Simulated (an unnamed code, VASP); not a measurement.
# Cross-check of Ga2O3 (C2/m) between VASP and the unnamed code, part 2 of 2

Wanted: the spread between two codes on one cell, functional and k mesh. The cell is taken from a series of runs on this material, whose earlier steps may have relaxed, scaled, displaced or heated it; both programs get it as it stands.

VASP 6.6.1 and the unnamed code.

So far. Step 2 (VASP: single point, PBE0 form with 23.3 % exact …): The run ends at a pressure of -5.97 GPa, with forces up to 0.029 eV/Å.

## (3) the unnamed code: single point, PBE0 form with 23.3 % exact exchange

Level of this step: the unnamed code beside VASP: Kohn-Sham DFT, plane waves, PBE0 form with 23.3 % exact exchange (unnamed code).

The unnamed code runs on its PAW soft_1 files.

The same cell, functional, mesh and smearing now go to the unnamed code.

The input, input.yaml:

```yaml
crystal:
  lattice:
    - [12.45595399, 0.0, 0.01345732]
    - [0.0, 9.24966231, 0.0]
    - [-1.39771747, 0.0, 5.70857697]
  atoms:
    - { symbol: Ga, position: [0.3422619863289, 1.804346373437e-19, 0.6844895526111] }
    - { symbol: Ga, position: [0.8422619863289, 0.1666666666667, 0.6844895526111] }
    - { symbol: Ga, position: [0.1577380136711, 0.1666666666667, 0.3155104473889] }
    - { symbol: Ga, position: [0.6577380136711, -1.804346373437e-19, 0.3155104473889] }
    - { symbol: Ga, position: [0.410768339609, 0.1666666666667, 0.2053537516754] }
    - { symbol: Ga, position: [0.910768339609, -1.265495548369e-20, 0.2053537516754] }
    - { symbol: Ga, position: [0.08923166039104, 1.265495548369e-20, 0.7946462483246] }
    - { symbol: Ga, position: [0.589231660391, 0.1666666666667, 0.7946462483246] }
    - { symbol: O, position: [0.004577660154344, 0.1666666666667, 0.7415648627228] }
    - { symbol: O, position: [0.5045776601543, 2.391012053695e-19, 0.7415648627228] }
    - { symbol: O, position: [0.4954223398457, -2.391012053695e-19, 0.2584351372772] }
    - { symbol: O, position: [0.9954223398457, 0.1666666666667, 0.2584351372772] }
    - { symbol: O, position: [0.3253198263502, 0.1666666666667, 0.432108573765] }
    - { symbol: O, position: [0.8253198263502, 4.883713056731e-19, 0.432108573765] }
    - { symbol: O, position: [0.1746801736498, -4.883713056731e-19, 0.567891426235] }
    - { symbol: O, position: [0.6746801736498, 0.1666666666667, 0.567891426235] }
    - { symbol: O, position: [0.1586545253841, -1.254462357658e-19, 0.1100838203886] }
    - { symbol: O, position: [0.6586545253841, 0.1666666666667, 0.1100838203886] }
    - { symbol: O, position: [0.3413454746159, 0.1666666666667, 0.8899161796114] }
    - { symbol: O, position: [0.8413454746159, 1.254462357658e-19, 0.8899161796114] }
    - { symbol: Ga, position: [0.3422619863289, 0.3333333333333, 0.6844895526111] }
    - { symbol: Ga, position: [0.8422619863289, 0.5, 0.6844895526111] }
    - { symbol: Ga, position: [0.1577380136711, 0.5, 0.3155104473889] }
    - { symbol: Ga, position: [0.6577380136711, 0.3333333333333, 0.3155104473889] }
    - { symbol: Ga, position: [0.410768339609, 0.5, 0.2053537516754] }
    - { symbol: Ga, position: [0.910768339609, 0.3333333333333, 0.2053537516754] }
    - { symbol: Ga, position: [0.08923166039104, 0.3333333333333, 0.7946462483246] }
    - { symbol: Ga, position: [0.589231660391, 0.5, 0.7946462483246] }
    - { symbol: O, position: [0.004577660154344, 0.5, 0.7415648627228] }
    - { symbol: O, position: [0.5045776601543, 0.3333333333333, 0.7415648627228] }
    - { symbol: O, position: [0.4954223398457, 0.3333333333333, 0.2584351372772] }
    - { symbol: O, position: [0.9954223398457, 0.5, 0.2584351372772] }
    - { symbol: O, position: [0.3253198263502, 0.5, 0.432108573765] }
    - { symbol: O, position: [0.8253198263502, 0.3333333333333, 0.432108573765] }
    - { symbol: O, position: [0.1746801736498, 0.3333333333333, 0.567891426235] }
    - { symbol: O, position: [0.6746801736498, 0.5, 0.567891426235] }
    - { symbol: O, position: [0.1586545253841, 0.3333333333333, 0.1100838203886] }
    - { symbol: O, position: [0.6586545253841, 0.5, 0.1100838203886] }
    - { symbol: O, position: [0.3413454746159, 0.5, 0.8899161796114] }
    - { symbol: O, position: [0.8413454746159, 0.3333333333333, 0.8899161796114] }
    - { symbol: Ga, position: [0.3422619863289, 0.6666666666667, 0.6844895526111] }
    - { symbol: Ga, position: [0.8422619863289, 0.8333333333333, 0.6844895526111] }
    - { symbol: Ga, position: [0.1577380136711, 0.8333333333333, 0.3155104473889] }
    - { symbol: Ga, position: [0.6577380136711, 0.6666666666667, 0.3155104473889] }
    - { symbol: Ga, position: [0.410768339609, 0.8333333333333, 0.2053537516754] }
    - { symbol: Ga, position: [0.910768339609, 0.6666666666667, 0.2053537516754] }
    - { symbol: Ga, position: [0.08923166039104, 0.6666666666667, 0.7946462483246] }
    - { symbol: Ga, position: [0.589231660391, 0.8333333333333, 0.7946462483246] }
    - { symbol: O, position: [0.004577660154344, 0.8333333333333, 0.7415648627228] }
    - { symbol: O, position: [0.5045776601543, 0.6666666666667, 0.7415648627228] }
    - { symbol: O, position: [0.4954223398457, 0.6666666666667, 0.2584351372772] }
    - { symbol: O, position: [0.9954223398457, 0.8333333333333, 0.2584351372772] }
    - { symbol: O, position: [0.3253198263502, 0.8333333333333, 0.432108573765] }
    - { symbol: O, position: [0.8253198263502, 0.6666666666667, 0.432108573765] }
    - { symbol: O, position: [0.1746801736498, 0.6666666666667, 0.567891426235] }
    - { symbol: O, position: [0.6746801736498, 0.8333333333333, 0.567891426235] }
    - { symbol: O, position: [0.1586545253841, 0.6666666666667, 0.1100838203886] }
    - { symbol: O, position: [0.6586545253841, 0.8333333333333, 0.1100838203886] }
    - { symbol: O, position: [0.3413454746159, 0.8333333333333, 0.8899161796114] }
    - { symbol: O, position: [0.8413454746159, 0.6666666666667, 0.8899161796114] }
basis:
  ecutwfc: 420.0
  ecutrho_ratio: 4
  xc_grid: 2
  fft_grid_basis: typed
  precision: f64
kpoints:
  mp_grid: { grid: [1, 1, 2] }
hamiltonian:
  xc: { preset: pbe0, exx: 0.233 }
  pseudopotentials:
    kind: paw
    paw: { folder: soft_1, O: "soft_1/O.paw", Ga: "soft_1/Ga.paw" }
scf:
  max_iter: 100
  occupations: { method: fermi_dirac, width: 0.01 }
output:
  forces: true
checkpoint:
  write: "../host.hyb.run"
  compress: false
  write_wavefunctions: true
  write_every: 100000
```

On the command line:

```console
dft run input.yaml --threads 32 --pin off --max-ram 131891MiB --backend cuda --events-out ev --progress --plain --runs-dir out
```

Numbers of over 12 decimals in the logs are rounded to 6 here.

Log:

```text
Engine: dft, aarch64-unknown-linux-gnu
Pseudopotentials: kind: paw
Pseudopotential: Ga, paw, valence charge 13, recommended cutoff 420 eV (normal), soft_1/Ga.paw
Pseudopotential: O, paw, valence charge 6, recommended cutoff 420 eV (normal), soft_1/O.paw
Functional definition: unnamed
  parameter a_1 = 0.233
  exchange = (1 - a_1)*pbe_x + a_1*exact_x
  correlation = pbe_c
device memory: the entry about to start is reckoned to put 5.4 GiB on a device that reports 183.5 GiB free
GPU FFT provider: cuFFT
GPU libraries: cuBLAS 13.8.1, cuFFT 12.4.0, cuSOLVER 12.3.2
Crystal: 60 atoms, lattice volume = 657.878 Å³
Basis set: ecut = 420 eV, 12901 PW (Γ), exchange–correlation on 180×128×80 points (8 copies of the dense FFT grid, shifted against one another)
Bands: 324, of which v1, the nominal top of the filled ones, is band 264 counted from 1 (263 counted from 0)
Symmetry: 24 space group operations
Space group: C2/m (ITA 12), of the structure as read, at distance tolerance 8.7e-5 Å
k-points: 2
Non-local potential: Ga, projectors of the file, l = 0: 2, l = 1: 2, l = 2: 3, l = 3: 1
Non-local potential: O, projectors of the file, l = 0: 2, l = 1: 2, l = 2: 1
PAW form: soft (Blöchl's): semilocal exchange-correlation on the pseudo side does not see the compensation charge
PAW frozen core: Ga, regenerated for the run's functional, and the local potential with it (the file was generated under x = pbe(κ = 0.804, μ = 0.219515), c = pbe(β = 0.066725))
PAW frozen core: O, regenerated for the run's functional, and the local potential with it (the file was generated under x = pbe(κ = 0.804, μ = 0.219515), c = pbe(β = 0.066725))
PAW one-centre angular grid: Ga, 590 points (default); XC on 64 Gauss nodes
PAW one-centre angular grid: O, 110 points (default); XC on 64 Gauss nodes
Initial density: superposition of atomic densities (chi_scale 0.1, normalization cell, long waves kept (reshape's long-wave potential 0.03 eV rms))
Initial wavefunctions: pseudopotential atomic-orbital guess
GPU buffer pool allocated for 230400 grid points (all kernels)
GPU transforms: local potential and band sums: pruned to the plane-wave sphere, on 81×64×40
Functional: x = pbe(κ = 0.804, μ = 0.219515), c = pbe(β = 0.066725), warm-up for x = 0.767 pbe(κ = 0.804, μ = 0.219515) + 0.233 exact, c = pbe(β = 0.066725)
SCF iter   1: F=—  HF=-111254.048272 eV  |Δ(HF+E_count)|=         —  Δρ=1.21e-1  dr2=4.62e1  Hψ=1810
preconditioner: auto → none  [insulator: Δε(μ)=2.575 eV  Ē_g=18.567 eV  σ=0.010 eV  W_gap=1.00  n_scr=202 (ndim 8)  ℏωp=33.3 eV  f_vac=0.000  D(μ)=0.00/eV (n_scr^D=0)]
SCF iter   2: F=—  HF=-111241.813194 eV  |Δ(HF+E_count)|=    1.22e1  Δρ=3.81e-2  dr2=4.63e0  Hψ=1708
SCF iter   3: F=—  HF=-111240.542687 eV  |Δ(HF+E_count)|=    1.27e0  Δρ=1.78e-2  dr2=8.10e-1  Hψ=1911
iter 4 solved again at ethr=2.87e-6 eV; its pass at ethr=1.53e-4 eV (dr2=1.52e-2 eV) is discarded
SCF iter   4: F=—  HF=-111240.171214 eV  |Δ(HF+E_count)|=   3.71e-1  Δρ=2.38e-3  dr2=1.60e-2  Hψ=3454
SCF iter   5: F=—  HF=-111240.177306 eV  |Δ(HF+E_count)|=   6.09e-3  Δρ=5.16e-4  dr2=1.08e-3  Hψ=1602
SCF iter   6: F=-111240.177941 eV  HF=-111240.178128 eV  |Δ(HF+E_count)|=   8.22e-4  Δρ=1.99e-4  dr2=1.66e-4  Hψ=1813
SCF 1 stopped early in 6 iterations: F = -111240.177941 eV  dr2 = 1.66e-4
  greatest PAW one-centre occupation: 0.997 electrons in one spin orbital (limit 2), on the Ga atom at site 43 (counted from 0), in its partial waves of l = 2
device memory: the entry about to start is reckoned to put 7.3 GiB (of the 7.9 GiB reckoned in all, the device holds 0.6 GiB already) on a device that reports 182.9 GiB free
GPU FFT provider: cuFFT
GPU libraries: cuBLAS 13.8.1, cuFFT 12.4.0, cuSOLVER 12.3.2
Initial density: handed on by an earlier stage of this run
Initial wavefunctions: those handed on with the density
GPU buffer pool allocated for 230400 grid points (all kernels)
GPU transforms: local potential and band sums: pruned to the plane-wave sphere, on 81×64×40
Functional: x = 0.767 pbe(κ = 0.804, μ = 0.219515) + 0.233 exact, c = pbe(β = 0.066725)
Exchange kernel: α = 0.2330, full range, Wigner–Seitz truncation, v(0) = 4094.8441 eV·Å³, q-mesh 1×1×2, nearest image of the exchange supercell L = 9.25 Å, pair-density grid 64×48×32, without the augmentation charges, whose exchange is taken in its separable form by FFT convolution over the k-point mesh (sized by the pseudopotential files, 81×64×40 at the most), smooth part of the exact exchange by density-matrix con
Frozen-core exchange: fock
SCF iter   1: F=—  HF=-111250.651754 eV  |Δ(HF+E_count)|=         —  Δρ=1.60e-2  dr2=7.20e-1  Hψ=3544
preconditioner: auto → none  [insulator: Δε(μ)=4.370 eV  Ē_g=21.157 eV  σ=0.010 eV  W_gap=1.00  n_scr=202 (ndim 8)  ℏωp=33.3 eV  f_vac=0.027  D(μ)=0.00/eV (n_scr^D=0)]
SCF iter   2: F=—  HF=-111250.368731 eV  |Δ(HF+E_count)|=   2.83e-1  Δρ=3.13e-3  dr2=5.86e-2  Hψ=2835
SCF iter   3: F=—  HF=-111250.649003 eV  |Δ(HF+E_count)|=   2.80e-1  Δρ=2.89e-3  dr2=3.86e-2  Hψ=2788
SCF iter   4: F=—  HF=-111250.642989 eV  |Δ(HF+E_count)|=   6.01e-3  Δρ=9.00e-4  dr2=6.22e-3  Hψ=2487
SCF iter   5: F=—  HF=-111250.641553 eV  |Δ(HF+E_count)|=   1.44e-3  Δρ=1.37e-4  dr2=1.05e-3  Hψ=1876
SCF iter   6: F=—  HF=-111250.647105 eV  |Δ(HF+E_count)|=   5.55e-3  Δρ=4.00e-4  dr2=8.53e-4  Hψ=2559
SCF iter   7: F=-111250.646877 eV  HF=-111250.646879 eV  |Δ(HF+E_count)|=   2.26e-4  Δρ=3.34e-5  dr2=5.40e-5  Hψ=1916
SCF 2 stopped early in 7 iterations: F = -111250.646877 eV  dr2 = 5.40e-5
  Residual-converged pass: ⟨swp⟩=3.0  Hψ=1693  notcnv=0  max |occ|·‖R‖ = 6.2e-6 eV (tolerance 6.7e-6 eV)  dr2=5.40e-5  dr2_onsite=2.16e-6  max |Δocc| = 0.0e0
hybrid outer 1: dexx = +3.047e-1 eV, tail = 1.16e-3 eV
GPU FFT provider: cuFFT
GPU libraries: cuBLAS 13.8.1, cuFFT 12.4.0, cuSOLVER 12.3.2
GPU buffer pool allocated for 230400 grid points (all kernels)
GPU transforms: local potential and band sums: pruned to the plane-wave sphere, on 81×64×40
Exchange kernel: α = 0.2330, full range, Wigner–Seitz truncation, v(0) = 4094.8441 eV·Å³, q-mesh 1×1×2, nearest image of the exchange supercell L = 9.25 Å, pair-density grid 64×48×32, without the augmentation charges, whose exchange is taken in its separable form by FFT convolution over the k-point mesh (sized by the pseudopotential files, 81×64×40 at the most), smooth part of the exact exchange by density-matrix con
Frozen-core exchange: fock
SCF iter   1: F=—  HF=-111250.639559 eV  |Δ(HF+E_count)|=         —  Δρ=3.89e-5  dr2=6.98e-6  Hψ=1534
preconditioner: auto → none  [insulator: Δε(μ)=4.402 eV  Ē_g=21.070 eV  σ=0.010 eV  W_gap=1.00  n_scr=202 (ndim 8)  ℏωp=33.3 eV  f_vac=0.034  D(μ)=0.00/eV (n_scr^D=0)]
SCF iter   2: F=—  HF=-111250.639613 eV  |Δ(HF+E_count)|=   5.46e-5  Δρ=2.18e-5  dr2=1.91e-6  Hψ=2624
SCF iter   3: F=—  HF=-111250.639613 eV  |Δ(HF+E_count)|=   7.23e-7  Δρ=7.70e-6  dr2=5.75e-7  Hψ=1682
SCF iter   4: F=—  HF=-111250.639615 eV  |Δ(HF+E_count)|=   2.58e-6  Δρ=5.31e-6  dr2=1.58e-7  Hψ=2353
SCF iter   5: F=—  HF=-111250.639615 eV  |Δ(HF+E_count)|=   9.30e-9  Δρ=3.39e-6  dr2=9.46e-8  Hψ=1613
SCF iter   6: F=-111250.639615 eV  HF=-111250.639615 eV  |Δ(HF+E_count)|=   1.83e-8  Δρ=5.80e-7  dr2=6.97e-9  Hψ=1324
SCF 3 converged in 6 iterations: F = -111250.639615 eV  dr2 = 6.97e-9
  Residual-converged pass: ⟨swp⟩=2.5  Hψ=1736  notcnv=0  max |occ|·‖R‖ = 2.4e-6 eV (tolerance 2.4e-6 eV)  dr2=6.08e-9  dr2_onsite=2.21e-10  max |Δocc| = 0.0e0
  greatest PAW one-centre occupation: 0.997 electrons in one spin orbital (limit 2), on the Ga atom at site 41 (counted from 0), in its partial waves of l = 2
hybrid outer 2: dexx = +1.900e-5 eV, tail = 5.56e-7 eV, Δε = 3.55e-3 eV (about 9.79e-5 eV left of the loop's levels), ΔF = 3.57e-3 eV/Å (tail 7.81e-4)
hybrid SCF converged: 2 outer / 13 inner (+6 warm-up), last move |dexx| = 1.90e-5 eV, tail = 5.56e-7 eV
Stability not checked: this state was not tested for a lower state beside it, because the functional holds exact exchange (a hybrid, or Hartree-Fock), whose exchange loop this test does not read (fock_operator; see scf.lower_state_search)
Free energy (F): -111250.639611 eV
Frozen-core exchange: fock
Harris-Foulkes:  -111250.639611 eV  (|F-HF|=1.38e-9)
Internal energy: -111250.639611 eV  (E = F + TS)
E sigma→0 (E₀):  -111250.639611 eV
Fermi energy:    8.152580 eV
--- Per-component energies (eV) ---
  E_band       = -2248.010777
  E_kinetic    = 8765.471863
  E_local      = -43258.541814  (includes V_loc(G=0)·N_el)
  E_nonlocal   = -204.066944
  E_hartree    = 25159.592720
  E_xc         = -3183.420974
  E_vxc        = -3602.712340  (∫ρ·V_xc dr)
  E_exx        = -1943.036766  (= α·E_x^exact, valence–valence)
  E_paw        = -52891.046972  (= ΣΔE_a)
  E_vpaw       = -10381.290969  (= ΣTr[D̂ρ^β])
  E_aug_tail   = 0.022917  (compensation charges beyond the density's cutoff)
  E_ewald      = -43696.178668
  E_core_change = 0.565022  (= ΣΔE_core)
  E_smearing   = -0.000000  (= −TS)
  E_closure    = 0.000004  (closes the sum)
  Σ components = -111250.639611   (vs F -111250.639611, Δ=0.00e0)
--- Forces (eV/Å), atoms counted from 1 ---
  atom   1  Ga    -0.02647815    -0.00000000     0.01431342
  atom   2  Ga    -0.02647815    -0.00000000     0.01431342
  atom   3  Ga     0.02647815     0.00000000    -0.01431342
  atom   4  Ga     0.02647815     0.00000000    -0.01431342
  atom   5  Ga     0.00702602    -0.00000000     0.00865965
  atom   6  Ga     0.00702602    -0.00000000     0.00865965
  [... 54 more lines of this table ...]
  max |Σ_I F_I| component: 2.78e-17 eV/Å
--- Band table (eV) ---
  k-point 0: bands = ["-14.0723", "-13.7103", "-13.6334", "-13.4305", "-13.4305", "-13.1995", "-13.1995", "-13.1484", "-13.1484", "-13.0437", "-13.0139", "-12.9989", "-12.8996", "-12.8459", "-12.8459"
  k-point 1: bands = ["-13.7993", "-13.6786", "-13.4149", "-13.3361", "-13.2575", "-13.2575", "-13.1554", "-13.1417", "-13.1417", "-13.0399", "-13.0399", "-13.0301", "-13.0301", "-13.0277", "-12.8728"
  guard bands above this table: 30 of the run's 324 bands. The solve was not asked for them (output.publish_guard_bands: true or output.eigenvalues: true publishes all)
```

The job ended after 6.3 s (1 × NVIDIA GB200 with 32 threads of Arm Neoverse V2, shared host; peak memory 2.3 GiB).

## (4) Side by side

Known differences besides the potentials themselves: exact exchange at q = 0 is treated differently, which shows on coarse meshes; VASP keeps PBE cores, the unnamed code makes them for the functional; the cutoff is 420 eV in the unnamed code and 520 eV in VASP (PREC = Accurate, projectors in real space); VASP takes a coarser grid for exact exchange (PRECFOCK = Fast). Total energies have different zeros and are not compared.

Compared:

```tsv
quantity	unnamed code	VASP	difference
gap on the k mesh (eV)	4.402	4.431	-0.029
```

The largest component of a force difference here is 19 meV/Å. A gap on the mesh is an upper bound, since the band edges may lie between its points.

## (5) Summary of results

* difference in gap on the k mesh (single point, PBE0 form with 23.3 % exact exchange): -0.029 eV
* r.m.s. force difference (single point, PBE0 form with 23.3 % exact exchange): 8.4 meV/Å

In words: The r.m.s. force difference is 8.4 meV/Å (single point, PBE0 form with 23.3 % exact exchange), within the 12 meV/Å picked in this series as the mark of a large difference. How closely two codes agree says nothing of how well the functional describes the real material.

[Lines on the potential files, build, host, timing and source positions are cut from VASP's logs without a mark.]

[Logs are printed without paths, hosts, clocks, repeated set-up lines and the standing remarks that a program may print on its own settings, such as how far it seeks lower states.]

[Hosts, paths, dates, database ids (printed as entryN), source tags and the programs' standing remarks are cut or masked in the printed files.]

[VASP runs that did not converge can be left out without a line of their own.]
